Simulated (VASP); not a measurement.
## Ce: single point with LDA

Ce:

```
Ce
1.0
     0.00000    2.72698    2.72698
     2.72698    0.00000    2.72698
     2.72698    2.72698    0.00000
Ce
1
Direct
  0.00000 0.00000 0.00000
```

- Program: VASP 6.6.1
- Task: single point
- Functional: LDA
- Potentials or basis: VASP PAW LDA potentials, release 64 (Ce)
- Cutoff: 500 eV
- k mesh: 10 × 10 × 10
- Occupations: fermi-dirac, width 0.1 eV
- Spin: no spin polarisation
- Dipole correction: no
- Further INCAR settings: ALGO = Normal; EDIFF = 1e-06; NBANDS = 12

```yaml
Pressure: -9.4 GPa
Band_gap_on_the_k_mesh: zero (bands 6 and 7 overlap by 0.19 eV)
```

Levels at points of the mesh, in eV from the Fermi level:
```
           k point  band 4  band 5  band 6  band 7  band 8  band 9
(0.00, 0.00, 0.00)  -16.92   -3.28    0.07    0.29    0.29    0.29
(0.50, 0.00, 0.00)  -17.04   -1.53    0.09    0.29    0.29    0.42
(0.50, 0.50, 0.00)  -17.25   -1.56   -0.98    0.33    0.34    0.34
```

Wall time 34 s on 1 thread of Intel Xeon 8481C, with other jobs on the host, peak memory 0.16 GiB.

Caveat: the highest band is partly filled, so the run has too few bands; the cell stands under tension; spin-orbit coupling is left out, which moves the levels of the heavy elements; semilocal functionals describe open f shells poorly, which spoils levels, moments and volumes. Spin polarisation is off, so any magnetic state and its effect on volume and gap are missing.
